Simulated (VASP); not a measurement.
# ScGa3 (Pm-3m) in VASP: notebook

ScGa3 is run at these levels: BLYP; tasks: single point, relaxation of cell and atoms.

All numbers are computed with VASP 6.6.1; they aren't measurements. Logs are shortened: lines on timing, memory, paths and dates and some standing lists are left out, and cuts for length are marked.

**1. The cell of the first run**

Symmetry: Pm-3m, No. 221, cubic system. Conventional cell: a = 4.219 Å, b = 4.219 Å, c = 4.219 Å, α = 90.00°, β = 90.00°, γ = 90.00°. Sc (site symmetry m-3m) has 12 Ga at 2.98 Å within 3.9 Å. Ga (site symmetry 4/mmm) has 4 Sc at 2.98 Å and 8 Ga at 2.98 Å within 3.9 Å.

**2. Single point, BLYP**

INCAR

```
PREC = Accurate ; ENCUT = 520
EDIFF = 1E-7 ; ISMEAR = 0
SIGMA = 0.1 ; LREAL = F
LASPH = T ; NELM = 80
ALGO = Normal ; ISIF = 2
LWAVE = F ; LCHARG = F
GGA = B5 ; ALDAX = 1.0
AGGAX = 1.0 ; AGGAC = 1.0
ALDAC = 0.0 ; NBANDS = 33
```

KPOINTS

```
Automatic mesh
0
Gamma
  8 8 8
```

POSCAR

```
ScGa3
1.0
    4.2189157380      0.0000000000      0.0000000000
    0.0000000000      4.2189157380      0.0000000000
    0.0000000000      0.0000000000      4.2189157380
Sc Ga
1 3
Direct
    0.0000000000      0.0000000000      0.0000000000
    0.0000000000      0.5000000000      0.5000000000
    0.5000000000      0.0000000000      0.5000000000
    0.5000000000      0.5000000000      0.0000000000
```

Potentials or basis: VASP PAW PBE potentials, release 64 (Sc_sv, Ga_d).

Run with:

```
$ cat potpaw_PBE.64/Sc_sv/POTCAR potpaw_PBE.64/Ga_d/POTCAR > POTCAR
$ mpirun -np 1 vasp_std > vasp.out
```

OUTCAR:

```text
PREC = Accurate
   ENCUT = 520
   EDIFF = 1E-7
   ISMEAR = 0
   LREAL = F
   LASPH = T
   NELM = 80
   ISIF = 2
   GGA = B5

 ion  position               nearest neighbor table
   1  0.000  0.000  0.000-   2 2.98   3 2.98   4 2.98   2 2.98   3 2.98   2 2.98   4 2.98   2 2.98
                             3 2.98   4 2.98   3 2.98   4 2.98
   2  0.000  0.500  0.500-   1 2.98   1 2.98   1 2.98   1 2.98
   3  0.500  0.000  0.500-   1 2.98   1 2.98   1 2.98   1 2.98
   4  0.500  0.500  0.000-   1 2.98   1 2.98   1 2.98   1 2.98

  LATTYP: Found a simple cubic cell.
 ALAT       =     4.2189157380

  Lattice vectors:

 A1 = (   4.2189157380,   0.0000000000,   0.0000000000)
 A2 = (   0.0000000000,   4.2189157380,   0.0000000000)
 A3 = (   0.0000000000,   0.0000000000,   4.2189157380)

Analysis of symmetry for initial positions (statically):
=====================================================================
 Subroutine PRICEL returns:
 Original cell was already a primitive cell.

 Routine SETGRP: Setting up the symmetry group for a
 simple cubic supercell.

 Subroutine GETGRP returns: Found 48 space group operations
 (whereof 48 operations were pure point group operations)
 out of a pool of 48 trial point group operations.

The static configuration has the point symmetry O_h .

Analysis of symmetry for dynamics (positions and initial velocities):
=====================================================================
 Subroutine PRICEL returns:
 Original cell was already a primitive cell.

 Routine SETGRP: Setting up the symmetry group for a
 simple cubic supercell.

 Subroutine GETGRP returns: Found 48 space group operations
 (whereof 48 operations were pure point group operations)
 out of a pool of 48 trial point group operations.

The dynamic configuration has the point symmetry O_h .

 Subroutine INISYM returns: Found 48 space group operations
 (whereof 48 operations are pure point group operations),
 and found     1 'primitive' translations

----------------------------------------------------------------------------------------

                                     Primitive cell

  volume of cell :      75.0935

  direct lattice vectors                    reciprocal lattice vectors
     4.218915738  0.000000000  0.000000000     0.237027725  0.000000000  0.000000000
     0.000000000  4.218915738  0.000000000     0.000000000  0.237027725  0.000000000
     0.000000000  0.000000000  4.218915738     0.000000000  0.000000000  0.237027725

  length of vectors
     4.218915738  4.218915738  4.218915738     0.237027725  0.237027725  0.237027725

  position of ions in fractional coordinates (direct lattice)
     0.000000000  0.000000000  0.000000000
     0.000000000  0.500000000  0.500000000
     0.500000000  0.000000000  0.500000000
     0.500000000  0.500000000  0.000000000

  ion indices of the primitive-cell ions
   primitive index   ion index
                 1           1
                 2           2
                 3           3
                 4           4

----------------------------------------------------------------------------------------

 KPOINTS: Automatic mesh

Automatic generation of k-mesh.
 Grid dimensions read from file:
 generate k-points for:    8    8    8

 Generating k-lattice:

  Cartesian coordinates                     Fractional coordinates (reciprocal lattice)
     0.029628466  0.000000000  0.000000000     0.125000000  0.000000000  0.000000000
     0.000000000  0.029628466  0.000000000     0.000000000  0.125000000  0.000000000
     0.000000000  0.000000000  0.029628466     0.000000000  0.000000000  0.125000000

  Length of vectors
     0.029628466  0.029628466  0.029628466

  Shift w.r.t. Gamma in fractional coordinates (k-lattice)
     0.000000000  0.000000000  0.000000000

 Subroutine IBZKPT returns following result:
 ===========================================

 Found     35 irreducible k-points:

 Following reciprocal coordinates:
            Coordinates               Weight
  0.000000  0.000000  0.000000      1.000000
  0.125000  0.000000  0.000000      6.000000
  0.250000  0.000000  0.000000      6.000000
  0.375000  0.000000  0.000000      6.000000
  0.500000  0.000000  0.000000      3.000000
  0.125000  0.125000  0.000000     12.000000
[... 16 lines left out ...]
  0.375000  0.375000  0.125000     24.000000
  0.500000  0.375000  0.125000     24.000000
 [... further k-points ...]
   k-points           NKPTS =     35   k-points in BZ     NKDIM =     35   number of bands    NBANDS=     33
   number of dos      NEDOS =    301   number of ions     NIONS =      4
   total plane-waves  NPLWV =  32768
   dimension x,y,z NGX =    32 NGY =   32 NGZ =   32
   dimension x,y,z NGXF=    64 NGYF=   64 NGZF=   64
   ions per type =               1   3
   NGX,Y,Z   is equivalent  to a cutoff of  12.61, 12.61, 12.61 a.u.
   NGXF,Y,Z  is equivalent  to a cutoff of  25.22, 25.22, 25.22 a.u.
 SYSTEM =  unknown system
   PREC   = accura    normal or accurate (medium, high low for compatibility)
   ISTART =      0    job   : 0-new  1-cont  2-samecut
   ICHARG =      2    charge: 1-file 2-atom 10-const
   ISPIN  =      1    spin polarized calculation?
   LNONCOLLINEAR =      F non collinear calculations
   LSORBIT =      F    spin-orbit coupling
   LASPH  =      T    aspherical Exc in radial PAW
   ENCUT  =  520.0 eV  38.22 Ry    6.18 a.u.   7.84  7.84  7.84*2*pi/ulx,y,z
   NELM   =     80;   NELMIN=  2; NELMDL= -5     # of ELM steps
   EDIFF  = 0.1E-06   stopping-criterion for ELM
   LREAL  =      F    real-space projection
   EDIFFG = 0.1E-05   stopping-criterion for IOM
   NSW    =      0    number of steps for IOM
   IBRION =     -1    ionic relax: 0-MD 1-quasi-New 2-CG
   NFREE  =      0    steps in history (QN), initial steepest desc. (CG)
   ISIF   =      2    stress and relaxation
   ISYM   =      2    0-nonsym 1-usesym 2-fastsym
   POTIM  = 0.5000    time-step for ionic-motion
   TEBEG  =    0.0;   TEEND  =   0.0 temperature during run
   PSTRESS=    0.0 pullay stress
   NELECT =      50.0000    total number of electrons
   NUPDOWN=      -1.0000    fix difference up-down
   EMIN   =  10.00;   EMAX   =-10.00  energy-range for DOS
   EFERMI =   0.00;   METHOD = LEGACY
   ISMEAR =     0;   SIGMA  =   0.10  broadening in eV -4-tet -1-fermi 0-gaus
   EFERMI_NEDOS =   21; number of points for ismear=-14 and -15
   IALGO  =     38    algorithm
   IMIX   =      4    mixing-type and parameters
     AMIX     =   0.40;   BMIX     =  1.00
     AMIX_MAG =   1.60;   BMIX_MAG =  1.00
  volume/ion in A,a.u.               =      18.77       126.69
  Fermi-wavevector in a.u.,A,eV,Ry     =   1.429543  2.701445 27.804785  2.043594
  Thomas-Fermi vector in A             =   2.549486
   LORBIT       =      0    0 simple, 1 ext, 2 COOP (PROOUT), +10 PAW based schemes
   GGA     = B5    functional components
   LHFCALC =     F    Hartree Fock is set to
   AEXX    =    0.0000 exact exchange contribution
   IVDW    =     0    specifies the selected vdW correction
   LEPSILON=     F    determine dielectric tensor
   LRPA    =     F    only Hartree local field effects (RPA)
 non-spin polarized calculation
 Gauss-broadening in eV      SIGMA  =   0.10
  energy-cutoff  :      520.00
  volume of cell :       75.09
 maximum number of plane-waves:      2048
 NGX is ok and might be reduce to    32
   NGX = 15   NGY = 15   NGZ = 15

 number of electron      49.9999977 magnetization

 Free energy of the ion-electron system (eV)
  ---------------------------------------------------
  ext. energy  EPLUGINS =         0.00000000
  ---------------------------------------------------
  free energy    TOTEN  =       -13.44764590 eV

  energy without entropy =      -13.43987368  energy(sigma->0) =      -13.44375979

 E-fermi :   6.0372     XC(G=0): -10.5027

 val. band max:        6.0353261773   @ k =   0.3750   0.2500   0.0000
 cond. band min:       6.0512725428   @ k =   0.2500   0.0000   0.0000
 fundamental gap:      0.0159463655
 Fermi energy:         6.0371776254

 k-point     1 :       0.0000    0.0000    0.0000
  band No.  band energies     occupation
      1     -43.4831      2.00000
      2     -22.2699      2.00000
      3     -22.2699      2.00000
      4     -22.2699      2.00000
      5      -9.0035      2.00000
      6      -8.9903      2.00000
[... 25 lines left out ...]
     32      10.6954      0.00000
     33      10.6954      0.00000

 k-point     2 :       0.1250    0.0000    0.0000
  band No.  band energies     occupation
      1     -43.4830      2.00000
      2     -22.2727      2.00000
      3     -22.2697      2.00000
      4     -22.2697      2.00000
      5      -8.9936      2.00000
      6      -8.9876      2.00000
[... 25 lines left out ...]
     32      10.8071      0.00000
     33      10.8083      0.00000

 k-point     3 :       0.2500    0.0000    0.0000
  band No.  band energies     occupation
      1     -43.4827      2.00000
      2     -22.2797      2.00000
      3     -22.2694      2.00000
      4     -22.2694      2.00000
      5      -8.9805      2.00000
      6      -8.9667      2.00000
[... 25 lines left out ...]
     32      10.6095      0.00000
     33      11.0745      0.00000

 k-point     4 :       0.3750    0.0000    0.0000
  band No.  band energies     occupation
      1     -43.4825      2.00000
      2     -22.2866      2.00000
      3     -22.2691      2.00000
      4     -22.2691      2.00000
      5      -8.9730      2.00000
      6      -8.9329      2.00000
[... 25 lines left out ...]
     32       9.9419      0.00000
     33      10.0526      0.00000

 k-point     5 :       0.5000    0.0000    0.0000
  band No.  band energies     occupation
      1     -43.4824      2.00000
      2     -22.2895      2.00000
      3     -22.2690      2.00000
      4     -22.2690      2.00000
      5      -8.9697      2.00000
      6      -8.9149      2.00000
[... 604 lines left out ...]
 k-point    22 :       0.5000    0.2500    0.1250
  band No.  band energies     occupation
      1     -43.4820      2.00000
      2     -22.2875      2.00000
      3     -22.2775      2.00000
      4     -22.2709      2.00000
      5      -8.9339      2.00000
      6      -8.8908      2.00000
[... 25 lines left out ...]
     32      10.8452      0.00000
     33      11.3813      0.00000

 k-point    23 :       0.3750    0.3750    0.1250
  band No.  band energies     occupation
      1     -43.4818      2.00000
      2     -22.2842      2.00000
      3     -22.2837      2.00000
      4     -22.2707      2.00000
      5      -8.9223      2.00000
      6      -8.8973      2.00000
[... 25 lines left out ...]
     32       9.9283      0.00000
     33      12.1270      0.00000

 k-point    24 :       0.5000    0.3750    0.1250
  band No.  band energies     occupation
      1     -43.4817      2.00000
      2     -22.2865      2.00000
      3     -22.2835      2.00000
      4     -22.2705      2.00000
      5      -8.9077      2.00000
      6      -8.8911      2.00000
[... 25 lines left out ...]
     32      10.5343      0.00000
     33      11.2706      0.00000

 [... further k-points ...]

------------------------ aborting loop because EDIFF is reached ----------------------------------------

  FORCE on cell =-STRESS in cart. coord.  units (eV):
  Direction    XX          YY          ZZ          XY          YZ          ZX
  --------------------------------------------------------------------------------------
  -------------------------------------------------------------------------------------
  Total        0.0353794      0.0353794      0.0353794     -0.0000000      0.0000000     -0.0000000
  in kB        0.7548466      0.7548466      0.7548466     -0.0000000      0.0000000     -0.0000000
  external PRESSURE =       0.7548466 kB  Pullay stress =       0.0000000 kB

 VOLUME and BASIS-vectors are now :
 -----------------------------------------------------------------------------
  energy-cutoff  :      520.00
  volume of cell :       75.09
      direct lattice vectors                 reciprocal lattice vectors
     4.218915738  0.000000000  0.000000000     0.237027725  0.000000000  0.000000000
     0.000000000  4.218915738  0.000000000     0.000000000  0.237027725  0.000000000
     0.000000000  0.000000000  4.218915738     0.000000000  0.000000000  0.237027725

 POSITION                                       TOTAL-FORCE (eV/Angst)
 -----------------------------------------------------------------------------------
      0.00000      0.00000      0.00000         0.000000      0.000000      0.000000
      0.00000      2.10946      2.10946         0.000000      0.000000      0.000000
      2.10946      0.00000      2.10946         0.000000      0.000000      0.000000
      2.10946      2.10946      0.00000         0.000000      0.000000      0.000000
 -----------------------------------------------------------------------------------
    total drift:                                0.000000     -0.000000     -0.000000

  FREE ENERGIE OF THE ION-ELECTRON SYSTEM (eV)
  ---------------------------------------------------
  free  energy   TOTEN  =       -13.4476458980 eV

  energy  without entropy=      -13.4398736843  energy(sigma->0) =      -13.44375979
```

It took 56 s on 1 thread of Intel Xeon Platinum 8488C (Sapphire Rapids), shared host; peak memory 0.21 GiB.

What came out:

| Item | Value |
| --- | --- |
| Free energy | -13.4476 eV |
| Pressure | 0.1 GPa |
| Band gap on the k mesh | zero (bands 25 and 26 overlap by 2.99 eV) |

Levels at points of the mesh, in eV from the Fermi level:
| k point | band 21 | band 22 | band 23 | band 24 | band 25 | band 26 | band 27 | band 28 | band 29 | band 30 |
| --- | --- | --- | --- | --- | --- | --- | --- | --- | --- | --- |
| (0.00, 0.00, 0.00) | -3.21 | -3.21 | -1.65 | -1.65 | -1.65 | 1.53 | 1.53 | 1.53 | 2.83 | 2.83 |
| (0.50, 0.00, 0.00) | -7.59 | -1.78 | -1.38 | -1.38 | -0.90 | 1.48 | 1.48 | 1.62 | 1.64 | 2.74 |
| (0.50, 0.50, 0.00) | -6.25 | -6.25 | -3.86 | -0.32 | -0.32 | 1.35 | 1.99 | 2.03 | 2.10 | 2.95 |
| (0.50, 0.50, 0.50) | -5.54 | -5.54 | -3.82 | -2.67 | -2.67 | -2.67 | 2.20 | 2.20 | 2.22 | 3.07 |

Caveat: the PAW data sets were made with another functional, which shifts forces and pressure a little.

**3. Relaxation of cell and atoms, BLYP**

This run uses another cell than the first one, of 17.17 Å³/atom.

INCAR

```
SYSTEM = ScGa3
AGGAC = 1.0
AGGAX = 1.0
ALDAC = 0.0
ALDAX = 1.0
ALGO = Fast
EDIFF = 1E-6
EDIFFG = -0.005
ENCUT = 600
GGA = B5
IBRION = 2
ISIF = 3
ISMEAR = 0
LASPH = .True.
LCHARG = .False.
LREAL = .False.
LWAVE = .False.
NELM = 60
NSW = 80
PREC = Accurate
SIGMA = 0.1
```

KPOINTS

```
k-points
0
Gamma
  8 8 8
  0 0 0
```

POSCAR

```
ScGa3
1.0
    4.0950000000      0.0000000000      0.0000000000
    0.0000000000      4.0950000000      0.0000000000
    0.0000000000      0.0000000000      4.0950000000
Sc Ga
1 3
Direct
    0.0000000000      0.0000000000      0.0000000000
    0.0000000000      0.5000000000      0.5000000000
    0.5000000000      0.0000000000      0.5000000000
    0.5000000000      0.5000000000      0.0000000000
```

Potentials or basis: VASP PAW PBE potentials, release 64 (Sc_sv, Ga_d).

Run with:

```
$ cat potpaw_PBE.64/Sc_sv/POTCAR potpaw_PBE.64/Ga_d/POTCAR > POTCAR
$ mpirun -np 1 vasp_std > vasp.out
```

Wall time 7 min (1 thread of Intel Xeon Platinum 8488C (Sapphire Rapids), shared host); peak memory 0.26 GiB.

The run converged. Its results:

| Quantity | Value |
| --- | --- |
| Free energy | -13.4461 eV |
| Relaxed volume | 18.79 Å³/atom |
| Relaxed cell | a = 4.220 Å, b = 4.220 Å, c = 4.220 Å, α = 90.00°, β = 90.00°, γ = 90.00° |
| Space group after relaxing (to 0.1 Å) | Pm-3m (No. 221) |
| Energy gained by relaxing | 30.8 meV/atom |
| Ionic steps | 9 |
| Pressure after relaxing | 0.0 GPa |
| Band gap on the k mesh | zero (bands 25 and 26 overlap by 2.98 eV) |

The path:
```
step  energy change (eV)  largest force (eV/Å)  pressure (GPa)  volume (Å³)
   1              0.0000                0.0000            6.62        68.67
   2             -0.1217                0.0000           -0.71        75.96
   3             -0.1231                0.0000            0.13        75.07
   4             -0.1231                0.0000           -0.05        75.21
   5             -0.1231                0.0000            0.06        75.15
   6             -0.1231                0.0000           -0.04        75.18
   7             -0.1231                0.0000            0.06        75.17
   8             -0.1231                0.0000           -0.09        75.17
   9             -0.1231                0.0000            0.02        75.17
```

Final structure:
```
CELL_PARAMETERS angstrom
4.22034 0.00000 0.00000
0.00000 4.22034 0.00000
0.00000 0.00000 4.22034
ATOMIC_POSITIONS crystal
Sc 0.00000 0.00000 0.00000
Ga 0.00000 0.50000 0.50000
Ga 0.50000 0.00000 0.50000
Ga 0.50000 0.50000 0.00000
```

Levels at points of the mesh, in eV from the Fermi level:
```
           k point  band 23  band 24  band 25  band 26  band 27  band 28
(0.00, 0.00, 0.00)    -1.65    -1.65    -1.65     1.53     1.53     1.53
(0.50, 0.00, 0.00)    -1.38    -1.38    -0.89     1.48     1.48     1.62
(0.50, 0.50, 0.00)    -3.86    -0.32    -0.32     1.35     1.99     2.03
(0.50, 0.50, 0.50)    -3.82    -2.67    -2.67    -2.67     2.20     2.20
```

Caveat: the PAW data sets were made with another functional, which shifts forces and pressure a little.
